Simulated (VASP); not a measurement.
# Li2MgSiO4 (Pna2_1) in VASP: notebook

The runs below take Li2MgSiO4 through electric field gradients, with r2SCAN.

Program: VASP 6.6.1. These are calculated values, not measurements. Logs are shortened: lines on timing, memory, paths and dates and some standing lists are left out, and cuts for length are marked.

### Step 1. The cell of the first run

The structure is orthorhombic, space group Pna2_1 (No. 33). The conventional cell has a = 10.826 Å, b = 5.059 Å, c = 6.365 Å, α = 90.00°, β = 90.00°, γ = 90.00°. Li (site symmetry 1) has 4 O at 1.97 to 2.03 Å within 2.6 Å. Li (site symmetry 1) has 4 O at 1.96 to 2.12 Å within 2.6 Å. Mg (site symmetry 1) has 4 O at 1.94 to 2.00 Å within 2.6 Å. Within 2.2 Å of Si (site symmetry 1) lie 4 O at 1.64 to 1.66 Å. O (site symmetry 1) has 1 Si at 1.64 Å and 2 Li at 1.98 to 2.12 Å and 1 Mg at 1.99 Å within 2.2 Å. O (site symmetry 1) has 1 Si at 1.66 Å and 1 Mg at 1.97 Å and 2 Li at 2.03 Å within 2.2 Å. Within 2.2 Å of O (site symmetry 1) lie 1 Si at 1.64 Å and 1 Mg at 2.00 Å and 2 Li at 2.02 to 2.10 Å. O (site symmetry 1) has 1 Si at 1.66 Å and 1 Mg at 1.94 Å and 2 Li at 1.96 to 1.97 Å within 2.2 Å.

### Step 2. Electric field gradients, r2SCAN

POSCAR

```
Li2MgSiO4
1.0
   10.8259690000      0.0000000000      0.0000000000
    0.0000000000      5.0586600000      0.0000000000
    0.0000000000      0.0000000000      6.3652900000
Li Mg Si O
8 4 4 16
Direct
    0.3378470000      0.1934260000      0.0031450000
    0.1621530000      0.6934260000      0.5031450000
    0.6621530000      0.8065740000      0.5031450000
    0.8378470000      0.3065740000      0.0031450000
    0.0746680000      0.2932440000      0.2566750000
    0.4253320000      0.7932440000      0.7566750000
    0.9253320000      0.7067560000      0.7566750000
    0.5746680000      0.2067560000      0.2566750000
    0.6658820000      0.8091810000      0.9961550000
    0.8341180000      0.3091810000      0.4961550000
    0.3341180000      0.1908190000      0.4961550000
    0.1658820000      0.6908190000      0.9961550000
    0.0863420000      0.1879210000      0.7522790000
    0.4136580000      0.6879210000      0.2522790000
    0.9136580000      0.8120790000      0.2522790000
    0.5863420000      0.3120790000      0.7522790000
    0.4425100000      0.2100060000      0.7477130000
    0.0574900000      0.7100060000      0.2477130000
    0.5574900000      0.7899940000      0.2477130000
    0.9425100000      0.2899940000      0.7477130000
    0.1607520000      0.2941300000      0.5401900000
    0.3392480000      0.7941300000      0.0401900000
    0.8401980000      0.7023310000      0.4596170000
    0.6598020000      0.2023310000      0.9596170000
    0.0912650000      0.8607250000      0.7548850000
    0.4087350000      0.3607250000      0.2548850000
    0.9087350000      0.1392750000      0.2548850000
    0.5912650000      0.6392750000      0.7548850000
    0.1598020000      0.2976690000      0.9596170000
    0.3401980000      0.7976690000      0.4596170000
    0.8392480000      0.7058700000      0.0401900000
    0.6607520000      0.2058700000      0.5401900000
```

INCAR.step1

```
PREC     = Accurate       # precision mode
ENCUT    = 720            # plane-wave cutoff, eV
ISMEAR   = -1             # smearing method
SIGMA    = 0.02           # smearing width, eV
LREAL    = Auto         
LASPH    = True           # aspherical terms in the spheres
NELM     = 120            # most SCF steps
NBANDS   = 110            # bands
GGA      = PE             # functional
ALGO     = Normal         # electronic algorithm
EDIFF    = 1E-5           # SCF threshold, eV
LWAVE    = True           # write WAVECAR
LCHARG   = False          # write CHGCAR
GGA_COMPAT= False
```

INCAR.step2

```
PREC     = Accurate       # precision mode
ENCUT    = 720            # plane-wave cutoff, eV
EDIFF    = 1E-7           # SCF threshold, eV
ISMEAR   = -1             # smearing method
SIGMA    = 0.02           # smearing width, eV
LREAL    = Auto         
LASPH    = True           # aspherical terms in the spheres
NELM     = 120            # most SCF steps
ALGO     = Normal         # electronic algorithm
ISIF     = 2              # what is computed and relaxed
LWAVE    = False          # write WAVECAR
LCHARG   = False          # write CHGCAR
METAGGA  = R2SCAN         # meta-GGA
LMIXTAU  = True         
LEFG     = True         
NBANDS   = 110            # bands
ISTART   = 1            
GGA_COMPAT= False
```

KPOINTS

```
regular mesh
0
Gamma
  2 4 3
```

Potentials or basis: VASP PAW PBE potentials, release 64 (Li_sv, Mg_sv, Si, O).

Run with:

```sh
$ cat potpaw_PBE.64/Li_sv/POTCAR potpaw_PBE.64/Mg_sv/POTCAR potpaw_PBE.64/Si/POTCAR potpaw_PBE.64/O/POTCAR > POTCAR
$ cp INCAR.step1 INCAR
$ mpirun -np 1 vasp_std > vasp.out
$ cp INCAR.step2 INCAR
$ mpirun -np 1 vasp_std > vasp.out
```

OUTCAR:

```text
PREC = Accurate
   ENCUT = 720
   EDIFF = 1E-7
   ISMEAR = -1
   LREAL = Auto
   LASPH = True
   NELM = 120
   ISIF = 2
   METAGGA = R2SCAN
   ISTART = 1

 ion  position               nearest neighbor table
   1  0.338  0.193  0.003-  26 1.97  17 1.98  29 2.02  22 2.03
   2  0.162  0.693  0.503-  25 1.97  18 1.98  30 2.02  21 2.03
   3  0.662  0.807  0.503-  28 1.97  19 1.98  23 2.02  32 2.03
   4  0.838  0.307  0.003-  27 1.97  20 1.98  24 2.02  31 2.03
   5  0.075  0.293  0.257-  27 1.96  21 2.03  29 2.10  18 2.12
   6  0.425  0.793  0.757-  28 1.96  22 2.03  30 2.10  17 2.12
[... 24 lines left out ...]
  31  0.839  0.706  0.040-  15 1.66   9 1.97   7 2.03   4 2.03
  32  0.661  0.206  0.540-  16 1.66  10 1.97   8 2.03   3 2.03

  LATTYP: Found a simple orthorhombic cell.
 ALAT       =     5.0586600000
 B/A-ratio  =     1.2582956751
 C/A-ratio  =     2.1400863074

  Lattice vectors:

 A1 = (   0.0000000000,   5.0586600000,   0.0000000000)
 A2 = (   0.0000000000,   0.0000000000,   6.3652900000)
 A3 = (  10.8259690000,   0.0000000000,   0.0000000000)

Analysis of symmetry for initial positions (statically):
=====================================================================
 Subroutine PRICEL returns:
 Original cell was already a primitive cell.

 Routine SETGRP: Setting up the symmetry group for a
 simple orthorhombic supercell.

 Subroutine GETGRP returns: Found  4 space group operations
 (whereof  1 operations were pure point group operations)
 out of a pool of  8 trial point group operations.

The static configuration has the point symmetry C_1 .
 The point group associated with its full space group is C_2v.

Analysis of symmetry for dynamics (positions and initial velocities):
=====================================================================
 Subroutine PRICEL returns:
 Original cell was already a primitive cell.

 Routine SETGRP: Setting up the symmetry group for a
 simple orthorhombic supercell.

 Subroutine GETGRP returns: Found  4 space group operations
 (whereof  1 operations were pure point group operations)
[... 1439 lines left out ...]
    100      10.3033      0.00000
 [bands above 100 left out]

------------------------ aborting loop because EDIFF is reached ----------------------------------------

  FORCE on cell =-STRESS in cart. coord.  units (eV):
  Direction    XX          YY          ZZ          XY          YZ          ZX
  --------------------------------------------------------------------------------------
  -------------------------------------------------------------------------------------
  Total      -10.7464228     -9.7950356     -8.1234408      0.0000000      0.0000000      0.0000000
  in kB      -49.3917076    -45.0190303    -37.3362019      0.0000000      0.0000000      0.0000000
  external PRESSURE =     -43.9156466 kB  Pullay stress =       0.0000000 kB

 VOLUME and BASIS-vectors are now :
 -----------------------------------------------------------------------------
  energy-cutoff  :      720.00
  volume of cell :      348.59
      direct lattice vectors                 reciprocal lattice vectors
    10.825969000  0.000000000  0.000000000     0.092370484  0.000000000  0.000000000
     0.000000000  5.058660000  0.000000000     0.000000000  0.197680809  0.000000000
     0.000000000  0.000000000  6.365290000     0.000000000  0.000000000  0.157102033

 POSITION                                       TOTAL-FORCE (eV/Angst)
 -----------------------------------------------------------------------------------
      3.65752      0.97848      0.02002         0.069378     -0.060713     -0.064778
      1.75546      3.50781      3.20266        -0.069378     -0.060713     -0.064778
      7.16845      4.08018      3.20266        -0.069378      0.060713     -0.064778
      9.07051      1.55085      0.02002         0.069378      0.060713     -0.064778
      0.80835      1.48342      1.63381         0.014163      0.052193     -0.046534
      4.60463      4.01275      4.81646        -0.014163      0.052193     -0.046534
[... 24 lines left out ...]
      9.08567      3.57076      0.25582         0.167771      0.144732      0.130436
      7.15328      1.04143      3.43847        -0.167771      0.144732      0.130436
 -----------------------------------------------------------------------------------
    total drift:                                0.000000     -0.000000     -0.185968

  FREE ENERGIE OF THE ION-ELECTRON SYSTEM (eV)
  ---------------------------------------------------
  free  energy   TOTEN  =      -257.3090759632 eV

  energy  without entropy=     -257.3090759632  energy(sigma->0) =     -257.30907596

 Electric field gradients (V/A^2)
---------------------------------------------------------------------
 ion       V_xx      V_yy      V_zz      V_xy      V_xz      V_yz
---------------------------------------------------------------------
   1      -0.294     0.117     0.177     0.036     0.119    -0.051
   2      -0.294     0.117     0.177    -0.036    -0.119    -0.051
   3      -0.294     0.117     0.177     0.036    -0.119     0.051
   4      -0.294     0.117     0.177    -0.036     0.119     0.051
   5       0.311     0.386    -0.697    -0.270    -0.315    -0.088
   6       0.311     0.386    -0.697     0.270     0.315    -0.088
[... 24 lines left out ...]
  31      -0.547   -21.039    21.586     8.705    31.430    17.954
  32      -0.547   -21.039    21.586    -8.705   -31.430    17.954
---------------------------------------------------------------------

 Electric field gradients after diagonalization (V/A^2)
 (convention: |V_zz| > |V_xx| > |V_yy|)
----------------------------------------------------------------------
 ion       V_xx      V_yy      V_zz     asymmetry (V_yy - V_xx)/ V_zz
----------------------------------------------------------------------
   1       0.222     0.105    -0.327       0.356
   2       0.222     0.105    -0.327       0.356
   3       0.222     0.105    -0.327       0.356
   4       0.222     0.105    -0.327       0.356
   5       0.638     0.172    -0.809       0.576
   6       0.638     0.172    -0.809       0.576
[... 24 lines left out ...]
  31     -28.339   -21.017    49.356       0.148
  32     -28.339   -21.017    49.356       0.148
----------------------------------------------------------------------

           NMR quadrupolar parameters

 Cq : quadrupolar parameter    Cq=e*Q*V_zz/h
 eta: asymmetry parameters     (V_yy - V_xx)/ V_zz
 Q  : nuclear electric quadrupole moment in mb (millibarn)
----------------------------------------------------------------------
 ion       Cq(MHz)       eta       Q (mb)
----------------------------------------------------------------------
   1      -0.001       0.356       1.000
   2      -0.001       0.356       1.000
   3      -0.001       0.356       1.000
   4      -0.001       0.356       1.000
   5      -0.002       0.576       1.000
   6      -0.002       0.576       1.000
[... 24 lines left out ...]
  31       0.119       0.148       1.000
  32       0.119       0.148       1.000
----------------------------------------------------------------------
```

Run time: 39 min. Hardware: 1 thread of Intel Xeon 6975P-C (Granite Rapids), shared host; peak memory 0.88 GiB.

What came out:

```
Free energy                             : -257.3091 eV
Pressure                                : -4.4 GPa
Largest force                           : 0.560 eV/Å
Band gap on the k mesh                  : 5.45 eV (least direct gap 5.47 eV)
Largest electric field gradient by atom : Li -0.3, -0.8 (each value once); Mg +12.1; Si -8.0; O +49.7, +49.4, +43.9, +47.4 (each value once) V/Å²
```

Forces on the atoms (eV/Å):
```
Li   0.069 -0.061 -0.065
Li  -0.069 -0.061 -0.065
Li  -0.069  0.061 -0.065
Li   0.069  0.061 -0.065
Li   0.014  0.052 -0.047
Li  -0.014  0.052 -0.047
Li  -0.014 -0.052 -0.047
Li   0.014 -0.052 -0.047
Mg   0.020  0.055  0.336
Mg  -0.020  0.055  0.336
Mg  -0.020 -0.055  0.336
Mg   0.020 -0.055  0.336
Si   0.072 -0.148 -0.535
Si  -0.072 -0.148 -0.535
Si  -0.072  0.148 -0.535
Si   0.072  0.148 -0.535
O    0.082 -0.039 -0.097
O   -0.082 -0.039 -0.097
O   -0.082  0.039 -0.097
O    0.082  0.039 -0.097
O   -0.168 -0.145  0.130
O    0.168 -0.145  0.130
O    0.022 -0.158  0.356
O   -0.022 -0.158  0.356
O   -0.129  0.333 -0.078
O    0.129  0.333 -0.078
O    0.129 -0.333 -0.078
O   -0.129 -0.333 -0.078
O   -0.022  0.158  0.356
O    0.022  0.158  0.356
O    0.168  0.145  0.130
O   -0.168  0.145  0.130
```

Stress tensor (GPa, compression positive):
```
-4.94  0.00  0.00
 0.00 -4.50  0.00
 0.00  0.00 -3.73
```

Electric field gradients, principal values (V/Å²):
```csv
atom,least,middle,greatest (by size)
1 Li,0.105,0.222,-0.327
2 Li,0.105,0.222,-0.327
3 Li,0.105,0.222,-0.327
4 Li,0.105,0.222,-0.327
5 Li,0.172,0.638,-0.809
6 Li,0.172,0.638,-0.809
7 Li,0.172,0.638,-0.809
8 Li,0.172,0.638,-0.809
9 Mg,-4.053,-8.059,12.112
10 Mg,-4.053,-8.059,12.112
11 Mg,-4.053,-8.059,12.112
12 Mg,-4.053,-8.059,12.112
13 Si,1.587,6.426,-8.014
14 Si,1.587,6.426,-8.014
15 Si,1.587,6.426,-8.014
16 Si,1.587,6.426,-8.014
17 O,-20.952,-28.715,49.667
18 O,-20.952,-28.715,49.667
19 O,-20.952,-28.715,49.667
20 O,-20.952,-28.715,49.667
21 O,-21.017,-28.339,49.356
22 O,-21.017,-28.339,49.356
23 O,-14.259,-29.613,43.871
24 O,-14.259,-29.613,43.871
25 O,-22.009,-25.377,47.385
26 O,-22.009,-25.377,47.385
27 O,-22.009,-25.377,47.385
28 O,-22.009,-25.377,47.385
29 O,-14.259,-29.613,43.871
30 O,-14.259,-29.613,43.871
31 O,-21.017,-28.339,49.356
32 O,-21.017,-28.339,49.356
```

Caveat: the cell stands under tension; without QUAD_EFG the Cq values of the log hold for a quadrupole moment of 1 mb, not for the nuclei; the PAW data sets were made with another functional, which shifts forces and pressure a little. A k mesh can miss the band edges.

(Continued in part 2 of 2.)
